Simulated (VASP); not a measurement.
LiRh:

```
Rh Li
1.0
     2.65230    0.00000    0.00000
    -1.32615    2.29696    0.00000
     0.00000    0.00000    4.32660
Rh Li
1 1
Direct
  0.66667 0.33333 0.00000
  0.00000 0.00000 0.50000
```

The cell comes from a database or a generator and needn't be the stable form of this composition.

```yaml
Program: VASP 6.6.1
Task: relaxation of cell and atoms
Functional: BLYP
Potentials_or_basis: VASP PAW PBE potentials, release 64 (Rh_pv, Li_sv)
Cutoff: 600 eV
k_mesh: 11 × 11 × 6
Occupations: fermi-dirac, width 0.05 eV
Spin: no spin polarisation
```

At the start: pressure 7.0 GPa; volume 13.18 Å³/atom.

Problem. How do energy, volume and symmetry change on relaxing?

Solution. Over 8 steps the energy falls by 18.0 meV/atom and the volume is 13.93 Å³/atom (+5.7 %); space group P-6m2 (No. 187, to 0.05 Å).

Step by step:
```csv
step,energy change (eV),largest force (eV/Å),pressure (GPa),volume (Å³)
1,0.0000,0.0000,7.00,26.36
2,-0.0274,0.0000,-2.82,28.61
3,-0.0360,0.0000,0.03,27.83
4,-0.0360,0.0000,0.14,27.80
5,-0.0360,0.0000,0.12,27.81
6,-0.0360,0.0000,0.10,27.81
7,-0.0360,0.0000,0.08,27.82
8,-0.0360,0.0000,-0.04,27.85
```

Final structure:
```
Rh Li
1.0
     2.71541    0.00000    0.00000
    -1.35770    2.35161    0.00000
     0.00000    0.00000    4.36195
Rh Li
1 1
Cartesian
  1.3577 0.7839 0.0000
  0.0000 0.0000 2.1810
```

Caveat: the cutoff is under 1.25 times the usual one of these potentials, so pressure, stress and relaxed cells hold a basis-set (Pulay) error; the PAW data sets were made with another functional, which shifts forces and pressure a little.

Time and hardware: the BLYP cell relaxation behind this (2 atoms in its input) took 5 min of wall time on one MPI rank of AMD EPYC 7R43 (Zen 3). Command: `mpirun -np 1 vasp_std > vasp.out`. The host was shared with other jobs.
